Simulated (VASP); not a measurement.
**GaAs: GW quasiparticle gap**

Wanted: how far GW moves the Kohn-Sham levels of GaAs. The cell is of the zinc-blende type, one of the forms listed for this formula, which need not be the common one. The start is a cell from a database of measured crystal structures.

Program: VASP 6.6.1. Level of theory: PBE; plane waves and PAW (As_GW, Ga_d_GW), in the first sound run; inputs show where later runs differ. Results are calculated unless marked as measured.

**What experiment says.**

For GaAs, zincblende (semi-insulating GaAs(001) reference substrate, 300 K), “Evidence of valence band perturbations in GaAsN/GaAs(001): A combined variable-angle spectroscopic ellipsometry and modulated photoreflectance investigation” (2008, arxiv:0805.2212) gives, by modulated photoreflectance, low-field lineshape fit: band gap (direct gap E0 at Gamma from PR) 1.418 ± 0.005 eV.

## (1) Set-up

It takes space group F-43m (No. 216, cubic). The conventional cell has a = 5.654 Å, b = 5.654 Å, c = 5.654 Å, α = 90.00°, β = 90.00°, γ = 90.00°. Nearest to As lie 4 Ga at 2.45 Å. Nearest to Ga lie 4 As at 2.45 Å. Farther neighbours are not listed.

## (2) Ground state

The orbitals come from a self-consistent PBE run with a tight EDIFF and a narrow smearing. KPOINTS_OPT adds the bands along a path, which shows whether the mesh holds the band edges.

INCAR

```
SYSTEM = GaAs
PREC = Accurate
ENCUT = 430
EDIFF = 1E-08
NELM = 100
ISMEAR = 0
SIGMA = 0.01
LREAL = .FALSE.
ALGO = Normal
GGA = PE
NBANDS = 15
LORBIT = 11
LWAVE = .TRUE.
LCHARG = .FALSE.
KPAR = 8
```

POSCAR

```
GaAs
1.0
    0.0000000000      2.8268500000      2.8268500000
    2.8268500000      0.0000000000      2.8268500000
    2.8268500000      2.8268500000      0.0000000000
As Ga
1 1
Direct
    0.7500000000      0.7500000000      0.7500000000
    0.0000000000      0.0000000000      0.0000000000
```

KPOINTS

```
Automatic mesh
0
Gamma
6 6 6
0 0 0
```

KPOINTS_OPT

```
Line mode
12
Line-mode
Reciprocal
  0.00000000   0.00000000   0.00000000 GAMMA
  0.50000000   0.00000000   0.50000000 X

  0.50000000   0.00000000   0.50000000 X
  0.50000000   0.25000000   0.75000000 W

  0.50000000   0.25000000   0.75000000 W
  0.37500000   0.37500000   0.75000000 K

  0.37500000   0.37500000   0.75000000 K
  0.00000000   0.00000000   0.00000000 GAMMA

  0.00000000   0.00000000   0.00000000 GAMMA
  0.50000000   0.50000000   0.50000000 L

  0.50000000   0.50000000   0.50000000 L
  0.62500000   0.25000000   0.62500000 U

  0.62500000   0.25000000   0.62500000 U
  0.50000000   0.25000000   0.75000000 W

  0.50000000   0.25000000   0.75000000 W
  0.50000000   0.50000000   0.50000000 L

  0.50000000   0.50000000   0.50000000 L
  0.37500000   0.37500000   0.75000000 K

  0.62500000   0.25000000   0.62500000 U
  0.50000000   0.00000000   0.50000000 X
```

PAW data sets: As_GW and Ga_d_GW (PBE family, release 64).

On the command line:

```console
mpirun -np 8 vasp_std
```

Log:

```text
[banner, memory and clock lines left out]
running    8 mpi-ranks, on    1 nodes
 distrk:  each k-point on    1 cores,    8 groups
 distr:  one band on    1 cores,    1 groups

 POSCAR found type information on POSCAR AsGa
 POSCAR found :  2 types and       2 ions
|                                                                             |
|           W    W    AA    RRRRR   N    N  II  N    N   GGGG   !!!           |
|           W    W   A  A   R    R  NN   N  II  NN   N  G    G  !!!           |
|           W    W  A    A  R    R  N N  N  II  N N  N  G       !!!           |
|           W WW W  AAAAAA  RRRRR   N  N N  II  N  N N  G  GGG   !            |
|           WW  WW  A    A  R   R   N   NN  II  N   NN  G    G                |
|           W    W  A    A  R    R  N    N  II  N    N   GGGG   !!!           |
|                                                                             |
|     For optimal performance we recommend to set                             |
|       NCORE = 2 up to number-of-cores-per-socket                            |
|     NCORE specifies how many cores store one orbital (NPAR=cpu/NCORE).      |
|     This setting can greatly improve the performance of VASP for DFT.       |
|     The default, NCORE=1 might be grossly inefficient on modern             |
|     multi-core architectures or massively parallel machines. Do your        |
|     Unfortunately you need to use the default for GW and RPA                |
|     calculations (for HF NCORE is supported but not extensively tested      |
|     yet).                                                                   |
|                                                                             |

 LDA part: xc-table for (Slater+PW92), standard interpolation
 POSCAR, INCAR and KPOINTS ok, starting setup
 FFT: planning ... GRIDC
 FFT: planning ... GRID_SOFT
 FFT: planning ... GRID
 WAVECAR not read
 entering main loop
       N       E                     dE             d eps       ncg     rms          rms(c)
DAV:   1     0.114732714849E+03    0.11473E+03   -0.93519E+03   512   0.132E+03
DAV:   2    -0.214886507425E+01   -0.11688E+03   -0.11362E+03   536   0.298E+02
DAV:   3    -0.818407831453E+01   -0.60352E+01   -0.59902E+01   620   0.656E+01
DAV:   4    -0.838803304947E+01   -0.20395E+00   -0.20389E+00   678   0.138E+01
DAV:   5    -0.839002541383E+01   -0.19924E-02   -0.19923E-02   642   0.103E+00    0.415E+00
DAV:   6    -0.823677783985E+01    0.15325E+00   -0.27011E-01   769   0.113E+01    0.240E+00
DAV:   7    -0.821429607164E+01    0.22482E-01   -0.67554E-02   630   0.220E+00    0.773E-01
DAV:   8    -0.821532540263E+01   -0.10293E-02   -0.64406E-03   559   0.527E-01    0.118E-01
DAV:   9    -0.821566377605E+01   -0.33837E-03   -0.94976E-04   607   0.282E-01    0.452E-02
DAV:  10    -0.821579936161E+01   -0.13559E-03   -0.16137E-04   564   0.113E-01    0.839E-03
DAV:  11    -0.821581406721E+01   -0.14706E-04   -0.22260E-05   620   0.534E-02    0.313E-03
DAV:  12    -0.821581424750E+01   -0.18029E-06   -0.10659E-06   641   0.954E-03    0.929E-04
DAV:  13    -0.821581416331E+01    0.84190E-07   -0.96473E-08   631   0.340E-03    0.115E-04
DAV:  14    -0.821581418053E+01   -0.17218E-07   -0.54794E-09   478   0.550E-04    0.420E-05
DAV:  15    -0.821581418183E+01   -0.13006E-08   -0.78258E-10   408   0.341E-04
   1 F= -.82158142E+01 E0= -.82158142E+01  d E =-.805018E-16
 Start KPOINTS_OPT (optional k-point list driver)
k-point batch [1-16\120]
       N       E                     dE             ncg
DAV:   1     0.892711577034E+02   -0.59352E+04      535
DAV:   2    -0.177447363643E+04   -0.18637E+04      501
DAV:   3    -0.187639130103E+04   -0.10192E+03      662
DAV:   4    -0.187983645244E+04   -0.34452E+01      618
DAV:   5    -0.187991264702E+04   -0.76195E-01      714
DAV:   6    -0.187991441755E+04   -0.17705E-02      668
DAV:   7    -0.187991443702E+04   -0.19474E-04      700
DAV:   8    -0.187991443730E+04   -0.27734E-06      660
DAV:   9    -0.187991443731E+04   -0.10881E-07      579
DAV:  10    -0.187991443731E+04   -0.13495E-08      450
[...]
k-point batch [113-120\120]
       N       E                     dE             ncg
DAV:   1     0.497098700154E+04   -0.48001E+04      264
DAV:   2     0.403722796965E+04   -0.93376E+03      261
DAV:   3     0.398496271042E+04   -0.52265E+02      324
DAV:   4     0.398313818949E+04   -0.18245E+01      353
DAV:   5     0.398312197924E+04   -0.16210E-01      310
DAV:   6     0.398312147828E+04   -0.50096E-03      360
DAV:   7     0.398312147443E+04   -0.38450E-05      310
DAV:   8     0.398312147433E+04   -0.97250E-07      395
DAV:   9     0.398312147433E+04   -0.14725E-08      260
 writing wavefunctions
```

Wall time 10 s (8 MPI ranks of AMD EPYC 7R43, shared host); peak memory 1.1 GiB; 76 s of CPU time.

Lines that name or quote the potential files are left out of all logs, and their timing lines are given in words.

From OUTCAR (step 2):

```text
ion  position               nearest neighbor table
   1  0.750  0.750  0.750-   2 2.45   2 2.45   2 2.45   2 2.45
   2  0.000  0.000  0.000-   1 2.45   1 2.45   1 2.45   1 2.45

  LATTYP: Found a face centered cubic cell.
 ALAT       =     5.6537000000

 Subroutine GETGRP returns: Found 24 space group operations
 (whereof 24 operations were pure point group operations)

The static configuration has the point symmetry T_d .

 Found     16 irreducible k-points:

   k-points           NKPTS =     16   k-points in BZ     NKDIM =     16   number of bands    NBANDS=     15

   dimension x,y,z NGX =    28 NGY =   28 NGZ =   28
   dimension x,y,z NGXF=    56 NGYF=   56 NGZF=   56

   ENCUT  =  430.0 eV  31.60 Ry    5.62 a.u.   6.76  6.76  6.76*2*pi/ulx,y,z

   NELECT =      18.0000    total number of electrons

 k-points in reciprocal lattice and weights: Automatic mesh
   0.00000000  0.00000000  0.00000000       0.005
   0.16666667  0.00000000  0.00000000       0.037
   0.33333333  0.00000000  0.00000000       0.037
   0.50000000  0.00000000  0.00000000       0.019
   0.16666667  0.16666667  0.00000000       0.028
   0.33333333  0.16666667  0.00000000       0.111
   0.50000000  0.16666667  0.00000000       0.111
  -0.33333333  0.16666667  0.00000000       0.111
  -0.16666667  0.16666667  0.00000000       0.056
[...]
-0.33333333  0.33333333  0.16666667       0.111
  -0.33333333  0.50000000  0.16666667       0.056

 average (electrostatic) potential at core
       1 -50.4037       2 -66.4677

 E-fermi :   3.9088

 k-point     1 :       0.0000    0.0000    0.0000
  band No.  band energies     occupation
    ...
      5     -10.8823      2.00000
      6      -8.8725      2.00000
      7       3.8563      2.00000
      8       3.8563      2.00000
      9       3.8563      2.00000
     10       4.3623      0.00000
     11       7.5756      0.00000
     12       7.5756      0.00000
     13       7.5756      0.00000
     14      11.4429      0.00000
    ...

 k-point     2 :       0.1667    0.0000    0.0000
  band No.  band energies     occupation
    ...
      5     -10.8824      2.00000
      6      -8.5522      2.00000
      7       1.1406      2.00000
      8       3.4748      2.00000
      9       3.4748      2.00000
     10       5.4794      0.00000
     11       8.1227      0.00000
     12       8.1227      0.00000
     13       8.5306      0.00000
     14      12.7926      0.00000
    ...

 k-point     3 :       0.3333    0.0000    0.0000
  band No.  band energies     occupation
    ...
      5     -10.8806      2.00000
      6      -7.7250      2.00000
      7      -1.5267      2.00000
      8       2.9278      2.00000
      9       2.9279      2.00000
     10       5.0622      0.00000
     11       8.5407      0.00000
     12       8.5407      0.00000
     13      11.0984      0.00000
     14      12.6095      0.00000
    ...

  Total        0.9436634      0.9436634      0.9436634     -0.0000000     -0.0000000      0.0000000
  in kB       33.4648892     33.4648892     33.4648892     -0.0000000     -0.0000000      0.0000000
  external PRESSURE =      33.4648892 kB  Pullay stress =       0.0000000 kB

  energy-cutoff  :      430.00
  volume of cell :       45.18
      direct lattice vectors                 reciprocal lattice vectors
     0.000000000  2.826850000  2.826850000    -0.176875321  0.176875321  0.176875321
     2.826850000  0.000000000  2.826850000     0.176875321 -0.176875321  0.176875321
     2.826850000  2.826850000  0.000000000     0.176875321  0.176875321 -0.176875321

 POSITION                                       TOTAL-FORCE (eV/Angst)
 -----------------------------------------------------------------------------------
      4.24027      4.24027      4.24027        -0.000000      0.000000      0.000000
      0.00000      0.00000      0.00000         0.000000     -0.000000     -0.000000
 -----------------------------------------------------------------------------------
    total drift:                               -0.000015     -0.000015     -0.000015

  FREE ENERGIE OF THE ION-ELECTRON SYSTEM (eV)
  ---------------------------------------------------
  free  energy   TOTEN  =        -8.2158141818 eV

  energy  without entropy=       -8.2158141818  energy(sigma->0) =       -8.21581418

 total charge
# of ion       s       p       d       tot
------------------------------------------
    1        1.191   1.577   0.031   2.799
    2        0.873   0.803   9.948  11.624
--------------------------------------------------
tot          2.064   2.380   9.979  14.423

[... 3 further parts left out ...]
```

This step gave:

```yaml
free_energy_toten: -8.216 eV
fermi_energy: 3.909 eV
pressure: 3.346 GPa
least_gap_on_mesh_and_path: 0.5060 eV
least_direct_gap_on_mesh_and_path: 0.5060 eV
```

The highest empty bands on the path are converged less tightly, to about 0.1 eV. Electronic bands along the path, in eV, zero at the valence-band top; v1 is the highest filled band, c1 the lowest empty one:

```csv
point,v3,v2,v1,c1,c2,c3,c4
Γ,0.00,0.00,0.00,0.51,3.72,3.72,3.72
0.45 of the way,-3.72,-1.52,-1.52,2.12,3.32,6.22,6.22
X,-6.82,-2.68,-2.68,1.45,1.65,10.15,10.15
0.45 of the way,-6.75,-3.09,-3.00,2.38,2.58,8.40,8.58
W,-6.64,-3.54,-3.35,4.61,4.71,5.39,6.03
0.45 of the way,-6.63,-3.74,-2.85,3.10,4.71,6.48,6.91
K,-6.64,-3.86,-2.26,1.95,4.63,7.94,8.04
0.45 of the way,-4.90,-2.73,-0.82,2.73,5.00,5.00,5.61
Γ,0.00,0.00,0.00,0.51,3.72,3.72,3.72
0.45 of the way,-3.77,-0.60,-0.60,1.50,4.52,4.52,5.58
L,-6.64,-1.14,-1.14,0.99,4.62,4.62,7.75
0.45 of the way,-6.53,-2.83,-1.56,2.34,4.54,5.65,7.75
U,-6.64,-3.86,-2.26,1.95,4.63,7.94,8.04
0.45 of the way,-6.63,-3.78,-2.71,2.79,4.68,6.77,7.15
W,-6.64,-3.54,-3.35,4.61,4.71,5.39,6.03
0.45 of the way,-6.48,-3.38,-2.08,3.19,4.18,6.43,7.69
L,-6.64,-1.14,-1.14,0.99,4.62,4.62,7.75
0.55 of the way,-6.50,-3.19,-1.70,2.39,4.85,6.04,7.37
K,-6.64,-3.86,-2.26,1.95,4.63,7.94,8.04
jump to U,-6.64,-3.86,-2.26,1.95,4.63,7.94,8.04
0.55 of the way,-6.78,-3.13,-2.59,1.62,2.41,9.31,9.50
X,-6.82,-2.68,-2.68,1.45,1.65,10.15,10.15
```

Of the projections kept (As, Ga), the largest for each band there, as a share of the weight inside these atoms' spheres; weight between the spheres isn't counted:

```csv
point,v3,v2,v1,c1,c2,c3,c4
Γ,As 0.74,As 0.74,As 0.74,Ga 0.52,Ga 0.79,Ga 0.79,Ga 0.79
X,Ga 0.75,As 0.61,As 0.61,Ga 0.63,Ga 0.62,Ga 0.56,Ga 0.56
W,Ga 0.77,As 0.63,As 0.56,As 0.57,As 0.74,Ga 0.71,Ga 0.75
K,Ga 0.75,As 0.59,As 0.62,Ga 0.62,As 0.55,Ga 0.58,Ga 0.55
Γ,As 0.74,As 0.74,As 0.74,Ga 0.52,Ga 0.79,Ga 0.79,Ga 0.79
L,Ga 0.63,As 0.66,As 0.66,Ga 0.61,Ga 0.67,Ga 0.67,As 0.57
```

The electronic bands as a text plot (rows in eV, shown from -6.8 to 3.7 only):

```
    3.5 |++         +             +                 +
    3.1 |  +++      +  +
    2.6 |  ++ +           +++++                 +    ++        +
    2.2 |      ++  +    +      +            ++++          ++++
    1.7 | +  ++  ++      +      +   ++     +           +      +++
    1.3 |+     +++               + +  ++  +              +      +
    0.9 |                               ++              +
    0.4 |                         +
    0.0 |*                     *****
   -0.5 |**                   * *   **
   -0.9 |  *                 * * *    ***
   -1.3 | * *              **      *     ***           ****
   -1.8 |    *            *     *           **       *** * **
   -2.2 |  *  **        **    *     *      *  **    *     *  **
   -2.7 |       ***    *     * *            *   *     *        **
   -3.1 |   *      **       *        *           * * *     *   *
   -3.5 |           ****   *                 *   ****       * *
   -4.0 |               ***                   ***            *
   -4.4 |    *                *       *
   -4.8 |                    *
   -5.3 |     *             *          *
   -5.7 |      *           *
   -6.2 |       *         *             *
   -6.6 |        *********               ************************
         Γ       X    W  K        Γ      L     U  W     L   K|U X
```

The cell has a gap of 0.506 eV on mesh and path and a pressure of +3.3 GPa, which holds the misfit of the given cell and coordinates with this functional, and any error of cutoff, mesh and data sets. Spin-orbit coupling is left out, which can shift or reorder these edges.

## (3) Empty bands, pseudo set GW light

The next step needs empty bands that the ground-state run didn't converge, so the Hamiltonian is diagonalised exactly for NBANDS bands, in a single step. LOPTICS writes the k-derivatives of the orbitals (WAVEDER), which give the long-wavelength limit of the screening.

INCAR

```
SYSTEM = GaAs
PREC = Accurate
ENCUT = 430
ISMEAR = 0
SIGMA = 0.01
LREAL = .FALSE.
GGA = PE
NBANDS = 296
ALGO = Exact
NELM = 1
LWAVE = .TRUE.
LCHARG = .FALSE.
LOPTICS = .TRUE.
NEDOS = 1000
CSHIFT = 0.1
```

POSCAR is that of step 2.

KPOINTS is that of step 2.

On the command line:

```console
mpirun -np 8 vasp_std
```

Log:

```text
[banner, memory and clock lines left out]
running    8 mpi-ranks, on    1 nodes
 distrk:  each k-point on    8 cores,    1 groups
 distr:  one band on    1 cores,    8 groups

 POSCAR found type information on POSCAR AsGa
 POSCAR found :  2 types and       2 ions
 [... a notice as in an earlier step ...]

 LDA part: xc-table for (Slater+PW92), standard interpolation
 found WAVECAR, reading the header
  number of bands has changed, file:    15 present:   296
  trying to continue reading WAVECAR, but it might fail
 POSCAR, INCAR and KPOINTS ok, starting setup
 FFT: planning ... GRIDC
 FFT: planning ... GRID_SOFT
 FFT: planning ... GRID
 reading WAVECAR
 random initialization beyond band           15
 the WAVECAR file was read successfully
 initial charge from wavefunction
 entering main loop
       N       E                     dE             d eps       ncg     rms          rms(c)
DIA:   1    -0.821581418544E+01   -0.82158E+01    0.00000E+00     0   0.000E+00
   1 F= -.82158142E+01 E0= -.82158142E+01  d E =-.372857-159
 writing wavefunctions
 optical routines
 imaginary and real dielectric function
 recalculating local potential from charge density
 direction            1
 direction            2
 direction            3
```

The job ended after 11 s (8 MPI ranks; peak memory 1.1 GiB; 80 s of CPU time).

Parts of OUTCAR (step 3):

```text
The static configuration has the point symmetry T_d .

 Found     16 irreducible k-points:

   k-points           NKPTS =     16   k-points in BZ     NKDIM =     16   number of bands    NBANDS=    296

   NELECT =      18.0000    total number of electrons

 E-fermi :   4.0454

 k-point     3 :       0.3333    0.0000    0.0000
  band No.  band energies     occupation
    ...
      5     -10.8806      2.00000
      6      -7.7250      2.00000
      7      -1.5267      2.00000
      8       2.9279      2.00000
      9       2.9279      2.00000
     10       5.0622      0.00000
     11       8.5407      0.00000
     12       8.5407      0.00000
     13      11.0984      0.00000
     14      12.6095      0.00000
    ...

 k-point     5 :       0.1667    0.1667    0.0000
  band No.  band energies     occupation
    ...
      5     -10.8789      2.00000
      6      -8.4453      2.00000
      7       1.1444      2.00000
      8       2.8413      2.00000
      9       2.8413      2.00000
     10       6.3609      0.00000
     11       6.9640      0.00000
     12       9.1235      0.00000
     13       9.1235      0.00000
     14      11.3166      0.00000
    ...

  Total        0.9427196      0.9427196      0.9427196      0.0000000      0.0000000     -0.0000000
  in kB       33.4314194     33.4314194     33.4314194      0.0000000      0.0000000     -0.0000000
  external PRESSURE =      33.4314194 kB  Pullay stress =       0.0000000 kB

 POSITION                                       TOTAL-FORCE (eV/Angst)
 -----------------------------------------------------------------------------------
      4.24027      4.24027      4.24027         0.000000      0.000000      0.000000
      0.00000      0.00000      0.00000        -0.000000     -0.000000     -0.000000
 -----------------------------------------------------------------------------------
    total drift:                               -0.000015     -0.000015     -0.000015

  FREE ENERGIE OF THE ION-ELECTRON SYSTEM (eV)
  ---------------------------------------------------
  free  energy   TOTEN  =        -8.2158141854 eV

  energy  without entropy=       -8.2158141854  energy(sigma->0) =       -8.21581419

 plasma frequency squared (from intraband transitions) (eV^2)
  --------------------------------------------------------------------------------------
       0.000      -0.000      -0.000
       0.000       0.000      -0.000
       0.000       0.000       0.000

[... 11 parts as in an earlier step ...]

[... 1 further part left out ...]
```

The gap is read on the k-mesh alone, so it is an upper bound where the band edges lie off the mesh, and a coarse mesh can show a gap where there is none.

Numbers from this step:

```
gap on the k-mesh              : 0.5060 eV
least direct gap on the k-mesh : 0.5060 eV
```

WAVECAR now holds 296 bands for 18 electrons. Its independent-particle dielectric tensor has xx, yy, zz = 53.7, 53.7, 53.7 on this mesh. It isn't tested for convergence in mesh or bands and lacks local fields, and at a small direct gap a coarse mesh makes it too large, which overscreens the GW step.

(Part 1 of 3 ends here.)

[Lines on the potential files, build, host, timing and source positions are cut from VASP's logs without a mark.]

[Logs are printed without paths, hosts, clocks, repeated set-up lines and the standing remarks that a program may print on its own settings, such as how far it seeks lower states.]

[Hosts, paths, dates, database ids (printed as entryN), source tags and the programs' standing remarks are cut or masked in the printed files.]

[Pressures printed for these runs are not shown converged in the cutoff: they can be off by several GPa and have the wrong sign.]

[In band tables of VASP the shares of atoms and orbitals are scaled to a sum of 1 inside the atoms' spheres.]
